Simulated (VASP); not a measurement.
# Ta2O5 (I4/mmm) in VASP: a series of runs

The runs below take Ta2O5 through single point, with PBEsol.

All numbers are computed with VASP 6.6.1; they aren't measurements. Logs are shortened: lines on timing, memory, paths and dates and some standing lists are left out, and cuts for length are marked.

### 1 The cell of the first run

Symmetry: I4/mmm, No. 139, tetragonal system. The conventional cell has a = 5.241 Å, b = 5.241 Å, c = 9.583 Å, α = 90.00°, β = 90.00°, γ = 90.00°. Within 2.5 Å of Ta (site symmetry 4mm) lie 5 O at 1.88 to 1.92 Å. Within 2.5 Å of O (site symmetry 4/mmm) lie 2 Ta at 1.88 Å. Within 2.5 Å of O (site symmetry 2/m) lie 2 Ta at 1.92 Å.

### 2 Single point, PBEsol

The input, INCAR:

```
SYSTEM = Ta2O5
PREC = Accurate ; ENCUT = 520
EDIFF = 1E-6 ; ISMEAR = 0
SIGMA = 0.02 ; LREAL = .False.
LASPH = .True. ; NELM = 80
ALGO = Normal ; ISIF = 2
LWAVE = .False. ; LCHARG = .False.
GGA = PS ; NBANDS = 35
```

The input, KPOINTS:

```
regular mesh
0
Gamma
  8 8 8
  0 0 0
```

The input, POSCAR:

```
Ta2O5
1.0
   -2.6203668220      2.6203668220      4.7914432512
    2.6203668220     -2.6203668220      4.7914432512
    2.6203668220      2.6203668220     -4.7914432512
Ta O
2 5
Direct
    0.1966381815      0.1966381815      0.0000000000
    0.8033618185      0.8033618185      0.0000000000
    0.0000000000      0.0000000000      0.0000000000
    0.5000000000      0.0000000000      0.0000000000
    0.0000000000      0.5000000000      0.0000000000
    0.0000000000      0.0000000000      0.5000000000
    0.5000000000      0.5000000000      0.5000000000
```

Potentials or basis: VASP PAW PBE potentials, release 64 (Ta_pv, O).

Run with:

```sh
cat potpaw_PBE.64/Ta_pv/POTCAR potpaw_PBE.64/O/POTCAR > POTCAR
mpirun -np 1 vasp_std > vasp.out
```

OUTCAR:

```text
SYSTEM = Ta2O5
   PREC = Accurate
   ENCUT = 520
   EDIFF = 1E-6
   ISMEAR = 0
   LREAL = .False.
   LASPH = .True.
   NELM = 80
   ISIF = 2
   GGA = PS

 ion  position               nearest neighbor table
   1  0.197  0.197  0.000-   3 1.88   4 1.92   5 1.92   7 1.92   6 1.92
   2  0.803  0.803  0.000-   3 1.88   4 1.92   5 1.92   6 1.92   7 1.92
   3  0.000  0.000  0.000-   1 1.88   2 1.88
   4  0.500  0.000  0.000-   1 1.92   2 1.92
   5  0.000  0.500  0.000-   1 1.92   2 1.92
   6  0.000  0.000  0.500-   1 1.92   2 1.92
   7  0.500  0.500  0.500-   2 1.92   1 1.92

  LATTYP: Found a body centered tetragonal cell.
 ALAT       =     5.2407336440
 C/A-ratio  =     1.8285391232

  Lattice vectors:

 A1 = (  -2.6203668220,   2.6203668220,   4.7914432512)
 A2 = (   2.6203668220,  -2.6203668220,   4.7914432512)
 A3 = (   2.6203668220,   2.6203668220,  -4.7914432512)

Analysis of symmetry for initial positions (statically):
=====================================================================
 Subroutine PRICEL returns:
 Original cell was already a primitive cell.

 Routine SETGRP: Setting up the symmetry group for a
 body centered tetragonal supercell.

 Subroutine GETGRP returns: Found 16 space group operations
 (whereof 16 operations were pure point group operations)
 out of a pool of 16 trial point group operations.

The static configuration has the point symmetry D_4h.

Analysis of symmetry for dynamics (positions and initial velocities):
=====================================================================
 Subroutine PRICEL returns:
 Original cell was already a primitive cell.

 Routine SETGRP: Setting up the symmetry group for a
 body centered tetragonal supercell.

 Subroutine GETGRP returns: Found 16 space group operations
 (whereof 16 operations were pure point group operations)
 out of a pool of 16 trial point group operations.

The dynamic configuration has the point symmetry D_4h.

 Subroutine INISYM returns: Found 16 space group operations
 (whereof 16 operations are pure point group operations),
 and found     1 'primitive' translations

----------------------------------------------------------------------------------------

                                     Primitive cell

  volume of cell :     131.5984

  direct lattice vectors                    reciprocal lattice vectors
    -2.620366822  2.620366822  4.791443251     0.000000000  0.190812979  0.104352692
     2.620366822 -2.620366822  4.791443251     0.190812979  0.000000000  0.104352692
     2.620366822  2.620366822 -4.791443251     0.190812979  0.190812979  0.000000000

  length of vectors
     6.057274386  6.057274386  6.057274386     0.217483510  0.217483510  0.269850303

  position of ions in fractional coordinates (direct lattice)
     0.196638181  0.196638181  0.000000000
     0.803361819  0.803361819  0.000000000
     0.000000000  0.000000000  0.000000000
     0.500000000  0.000000000  0.000000000
     0.000000000  0.500000000  0.000000000
     0.000000000  0.000000000  0.500000000
     0.500000000  0.500000000  0.500000000

  ion indices of the primitive-cell ions
   primitive index   ion index
                 1           1
                 2           2
                 3           3
                 4           4
                 5           5
                 6           6
                 7           7

----------------------------------------------------------------------------------------

 KPOINTS: regular mesh

Automatic generation of k-mesh.
 Grid dimensions read from file:
 generate k-points for:    8    8    8

 Generating k-lattice:

  Cartesian coordinates                     Fractional coordinates (reciprocal lattice)
     0.000000000  0.023851622  0.013044086     0.125000000  0.000000000  0.000000000
     0.023851622  0.000000000  0.013044086     0.000000000  0.125000000  0.000000000
     0.023851622  0.023851622  0.000000000     0.000000000  0.000000000  0.125000000

  Length of vectors
     0.027185439  0.027185439  0.033731288

  Shift w.r.t. Gamma in fractional coordinates (k-lattice)
     0.000000000  0.000000000  0.000000000

 Subroutine IBZKPT returns following result:
 ===========================================

 Found     59 irreducible k-points:

 Following reciprocal coordinates:
            Coordinates               Weight
  0.000000  0.000000  0.000000      1.000000
  0.125000  0.000000  0.000000      8.000000
  0.250000  0.000000  0.000000      8.000000
  0.375000  0.000000 -0.000000      8.000000
  0.500000  0.000000  0.000000      4.000000
  0.125000  0.125000  0.000000      8.000000
[... 16 lines left out ...]
  0.250000  0.125000  0.125000     16.000000
  0.375000  0.125000  0.125000      8.000000
 [... further k-points ...]
   k-points           NKPTS =     59   k-points in BZ     NKDIM =     59   number of bands    NBANDS=     35
   number of dos      NEDOS =    301   number of ions     NIONS =      7
   total plane-waves  NPLWV = 110592
   dimension x,y,z NGX =    48 NGY =   48 NGZ =   48
   dimension x,y,z NGXF=    96 NGYF=   96 NGZF=   96
   ions per type =               2   5
   NGX,Y,Z   is equivalent  to a cutoff of  13.17, 13.17, 13.17 a.u.
   NGXF,Y,Z  is equivalent  to a cutoff of  26.35, 26.35, 26.35 a.u.
 SYSTEM =  Ta2O5
   PREC   = accura    normal or accurate (medium, high low for compatibility)
   ISTART =      0    job   : 0-new  1-cont  2-samecut
   ICHARG =      2    charge: 1-file 2-atom 10-const
   ISPIN  =      1    spin polarized calculation?
   LNONCOLLINEAR =      F non collinear calculations
   LSORBIT =      F    spin-orbit coupling
   LASPH  =      T    aspherical Exc in radial PAW
   ENCUT  =  520.0 eV  38.22 Ry    6.18 a.u.  11.26 11.26 11.26*2*pi/ulx,y,z
   NELM   =     80;   NELMIN=  2; NELMDL= -5     # of ELM steps
   EDIFF  = 0.1E-05   stopping-criterion for ELM
   LREAL  =      F    real-space projection
   EDIFFG = 0.1E-04   stopping-criterion for IOM
   NSW    =      0    number of steps for IOM
   IBRION =     -1    ionic relax: 0-MD 1-quasi-New 2-CG
   NFREE  =      0    steps in history (QN), initial steepest desc. (CG)
   ISIF   =      2    stress and relaxation
   ISYM   =      2    0-nonsym 1-usesym 2-fastsym
   POTIM  = 0.5000    time-step for ionic-motion
   TEBEG  =    0.0;   TEEND  =   0.0 temperature during run
   PSTRESS=    0.0 pullay stress
   NELECT =      52.0000    total number of electrons
   NUPDOWN=      -1.0000    fix difference up-down
   EMIN   =  10.00;   EMAX   =-10.00  energy-range for DOS
   EFERMI =   0.00;   METHOD = LEGACY
   ISMEAR =     0;   SIGMA  =   0.02  broadening in eV -4-tet -1-fermi 0-gaus
   EFERMI_NEDOS =   21; number of points for ismear=-14 and -15
   IALGO  =     38    algorithm
   IMIX   =      4    mixing-type and parameters
     AMIX     =   0.40;   BMIX     =  1.00
     AMIX_MAG =   1.60;   BMIX_MAG =  1.00
  volume/ion in A,a.u.               =      18.80       126.87
  Fermi-wavevector in a.u.,A,eV,Ry     =   1.201321  2.270168 19.635552  1.443172
  Thomas-Fermi vector in A             =   2.337133
   LORBIT       =      0    0 simple, 1 ext, 2 COOP (PROOUT), +10 PAW based schemes
   GGA     = PS    functional components
   LHFCALC =     F    Hartree Fock is set to
   AEXX    =    0.0000 exact exchange contribution
   IVDW    =     0    specifies the selected vdW correction
   LEPSILON=     F    determine dielectric tensor
   LRPA    =     F    only Hartree local field effects (RPA)
 non-spin polarized calculation
 Gauss-broadening in eV      SIGMA  =   0.02
  energy-cutoff  :      520.00
  volume of cell :      131.60
 maximum number of plane-waves:      3572
 NGX is ok and might be reduce to    48
   NGX = 23   NGY = 23   NGZ = 23

 number of electron      52.0000005 magnetization

 Free energy of the ion-electron system (eV)
  ---------------------------------------------------
  ext. energy  EPLUGINS =         0.00000000
  ---------------------------------------------------
  free energy    TOTEN  =       -70.08009260 eV

  energy without entropy =      -70.08009260  energy(sigma->0) =      -70.08009260

 E-fermi :   0.0255     XC(G=0):  -8.1903

 val. band max:       -0.1401676869   @ k =   0.0000   0.0000   0.0000
 cond. band min:       1.4516452351   @ k =   0.0000   0.0000   0.0000
 fundamental gap:      1.5918129220
 Fermi energy:         0.0255401157

 k-point     1 :       0.0000    0.0000    0.0000
  band No.  band energies     occupation
      1     -35.3978      2.00000
      2     -35.2879      2.00000
      3     -35.1492      2.00000
      4     -35.1492      2.00000
      5     -35.0327      2.00000
      6     -35.0327      2.00000
[... 27 lines left out ...]
     34       6.4832      0.00000
     35       6.4832      0.00000

 k-point     2 :       0.1250    0.0000    0.0000
  band No.  band energies     occupation
      1     -35.3974      2.00000
      2     -35.2892      2.00000
      3     -35.1449      2.00000
      4     -35.1443      2.00000
      5     -35.0372      2.00000
      6     -35.0370      2.00000
[... 27 lines left out ...]
     34       6.3177      0.00000
     35       6.5328      0.00000

 k-point     3 :       0.2500    0.0000    0.0000
  band No.  band energies     occupation
      1     -35.3965      2.00000
      2     -35.2922      2.00000
      3     -35.1324      2.00000
      4     -35.1309      2.00000
      5     -35.0499      2.00000
      6     -35.0494      2.00000
[... 27 lines left out ...]
     34       5.8906      0.00000
     35       6.5398      0.00000

 k-point     4 :       0.3750    0.0000   -0.0000
  band No.  band energies     occupation
      1     -35.3956      2.00000
      2     -35.2948      2.00000
      3     -35.1137      2.00000
      4     -35.1117      2.00000
      5     -35.0689      2.00000
      6     -35.0678      2.00000
[... 27 lines left out ...]
     34       5.3655      0.00000
     35       6.1499      0.00000

 k-point     5 :       0.5000    0.0000    0.0000
  band No.  band energies     occupation
      1     -35.3953      2.00000
      2     -35.2959      2.00000
      3     -35.0933      2.00000
      4     -35.0910      2.00000
      5     -35.0894      2.00000
      6     -35.0882      2.00000
[... 638 lines left out ...]
 k-point    22 :       0.1250    0.1250    0.1250
  band No.  band energies     occupation
      1     -35.3959      2.00000
      2     -35.2925      2.00000
      3     -35.1531      2.00000
      4     -35.0952      2.00000
      5     -35.0858      2.00000
      6     -35.0294      2.00000
[... 27 lines left out ...]
     34       6.2587      0.00000
     35       6.3555      0.00000

 k-point    23 :       0.2500    0.1250    0.1250
  band No.  band energies     occupation
      1     -35.3948      2.00000
      2     -35.2937      2.00000
      3     -35.1499      2.00000
      4     -35.1184      2.00000
      5     -35.0630      2.00000
      6     -35.0325      2.00000
[... 27 lines left out ...]
     34       5.9631      0.00000
     35       6.1410      0.00000

 k-point    24 :       0.3750    0.1250    0.1250
  band No.  band energies     occupation
      1     -35.3943      2.00000
      2     -35.2943      2.00000
      3     -35.1379      2.00000
      4     -35.1374      2.00000
      5     -35.0444      2.00000
      6     -35.0442      2.00000
[... 27 lines left out ...]
     34       5.5357      0.00000
     35       6.3957      0.00000

 [... further k-points ...]

------------------------ aborting loop because EDIFF is reached ----------------------------------------

  FORCE on cell =-STRESS in cart. coord.  units (eV):
  Direction    XX          YY          ZZ          XY          YZ          ZX
  --------------------------------------------------------------------------------------
  -------------------------------------------------------------------------------------
  Total        0.7268120      0.7268120      0.4776984      0.0000000      0.0000000      0.0000000
  in kB        8.8487551      8.8487551      5.8158586      0.0000000      0.0000000      0.0000000
  external PRESSURE =       7.8377896 kB  Pullay stress =       0.0000000 kB

 VOLUME and BASIS-vectors are now :
 -----------------------------------------------------------------------------
  energy-cutoff  :      520.00
  volume of cell :      131.60
      direct lattice vectors                 reciprocal lattice vectors
    -2.620366822  2.620366822  4.791443251     0.000000000  0.190812979  0.104352692
     2.620366822 -2.620366822  4.791443251     0.190812979  0.000000000  0.104352692
     2.620366822  2.620366822 -4.791443251     0.190812979  0.190812979  0.000000000

 POSITION                                       TOTAL-FORCE (eV/Angst)
 -----------------------------------------------------------------------------------
      0.00000      0.00000      1.88436        -0.000000     -0.000000      0.014888
      0.00000      0.00000      7.69853        -0.000000     -0.000000     -0.014888
      0.00000      0.00000      0.00000         0.000000      0.000000      0.000000
     -1.31018      1.31018      2.39572         0.000000      0.000000      0.000000
      1.31018     -1.31018      2.39572         0.000000      0.000000      0.000000
      1.31018      1.31018     -2.39572         0.000000      0.000000      0.000000
      1.31018      1.31018      2.39572         0.000000      0.000000      0.000000
 -----------------------------------------------------------------------------------
    total drift:                               -0.000000      0.000000     -0.000000

  FREE ENERGIE OF THE ION-ELECTRON SYSTEM (eV)
  ---------------------------------------------------
  free  energy   TOTEN  =       -70.0800925988 eV

  energy  without entropy=      -70.0800925988  energy(sigma->0) =      -70.08009260
```

Run time: 9.4 min. Hardware: 1 thread of Intel Xeon 8259CL, shared host; peak memory 0.45 GiB.

What came out:

```
Free energy            : -70.0801 eV
Pressure               : 0.8 GPa
Largest force          : 0.015 eV/Å
Band gap on the k mesh : 1.59 eV
```

Forces in eV/Å, atoms in the order of the input:
```
Ta   0.000  0.000  0.015
Ta   0.000  0.000 -0.015
O    0.000  0.000  0.000
O    0.000  0.000  0.000
O    0.000  0.000  0.000
O    0.000  0.000  0.000
O    0.000  0.000  0.000
```

Levels at points of the mesh, in eV from the valence-band top:
```
           k point  band 23  band 24  band 25  band 26  band 27  band 28  band 29  band 30
(0.00, 0.00, 0.00)    -1.49    -1.18    -1.18     0.00     1.59     1.91     1.91     2.58
(0.50, 0.00, 0.00)    -2.68    -2.10    -0.84    -0.82     3.00     3.65     4.07     4.09
(0.50, 0.50, 0.00)    -2.26    -2.24    -2.21    -2.07     1.95     3.87     3.94     4.66
(0.50, 0.50, 0.50)    -1.53    -1.24    -1.24     0.00     1.71     3.79     3.79     4.80
```

Caveat: the PAW data sets were made with another functional, which shifts forces and pressure a little; spin-orbit coupling is left out, which moves the levels of the heavy elements.

### 3 Single point, PBEsol

The input, INCAR:

```
SYSTEM = Ta2O5
PREC     = Accurate       ! precision mode
ENCUT    = 520            ! plane-wave cutoff, eV
EDIFF    = 1E-6           ! SCF threshold, eV
ISMEAR   = 0              ! smearing method
SIGMA    = 0.05           ! smearing width, eV
LREAL    = .FALSE.        ! projectors in reciprocal space
LASPH    = .TRUE.         ! aspherical terms in the spheres
NELM     = 60             ! most SCF steps
ALGO     = Normal         ! electronic algorithm
ISIF     = 2              ! what is computed and relaxed
LWAVE    = .FALSE.        ! write WAVECAR
LCHARG   = .TRUE.         ! write CHGCAR
GGA      = PS             ! functional
LELF     = .TRUE.         ! ELF
LVHAR    = .TRUE.       
NBANDS   = 35             ! bands
```

The input, KPOINTS:

```
regular mesh
0
G
  8 8 8
  0 0 0
```

POSCAR is that of step 2.

Potentials or basis: VASP PAW PBE potentials, release 64 (Ta_pv, O).

Run with:

```sh
cat potpaw_PBE.64/Ta_pv/POTCAR potpaw_PBE.64/O/POTCAR > POTCAR
mpirun -np 1 vasp_std > vasp.out
```

Run time: 8.9 min. Hardware: 1 thread of Intel Xeon 8259CL, shared host; peak memory 0.45 GiB.

It converged, with:

```
Free energy            : -70.0801 eV
Pressure               : 0.8 GPa
Largest force          : 0.015 eV/Å
Band gap on the k mesh : 1.59 eV
```

Forces on the atoms (eV/Å):
```
Ta   0.000  0.000  0.015
Ta   0.000  0.000 -0.015
O    0.000  0.000  0.000
O    0.000  0.000  0.000
O    0.000  0.000  0.000
O    0.000  0.000  0.000
O    0.000  0.000  0.000
```

Stress tensor (GPa, compression positive):
```
0.88 0.00 0.00
0.00 0.88 0.00
0.00 0.00 0.58
```

Levels at points of the mesh, in eV from the valence-band top:
| k point | band 23 | band 24 | band 25 | band 26 | band 27 | band 28 | band 29 | band 30 |
| --- | --- | --- | --- | --- | --- | --- | --- | --- |
| (0.00, 0.00, 0.00) | -1.49 | -1.18 | -1.18 | 0.00 | 1.59 | 1.91 | 1.91 | 2.58 |
| (0.50, 0.00, 0.00) | -2.68 | -2.10 | -0.84 | -0.82 | 3.00 | 3.65 | 4.07 | 4.09 |
| (0.50, 0.50, 0.00) | -2.26 | -2.24 | -2.21 | -2.07 | 1.95 | 3.87 | 3.94 | 4.66 |
| (0.50, 0.50, 0.50) | -1.53 | -1.24 | -1.24 | 0.00 | 1.71 | 3.79 | 3.79 | 4.80 |

Caveat: the PAW data sets were made with another functional, which shifts forces and pressure a little; spin-orbit coupling is left out, which moves the levels of the heavy elements. A k mesh can miss the band edges.
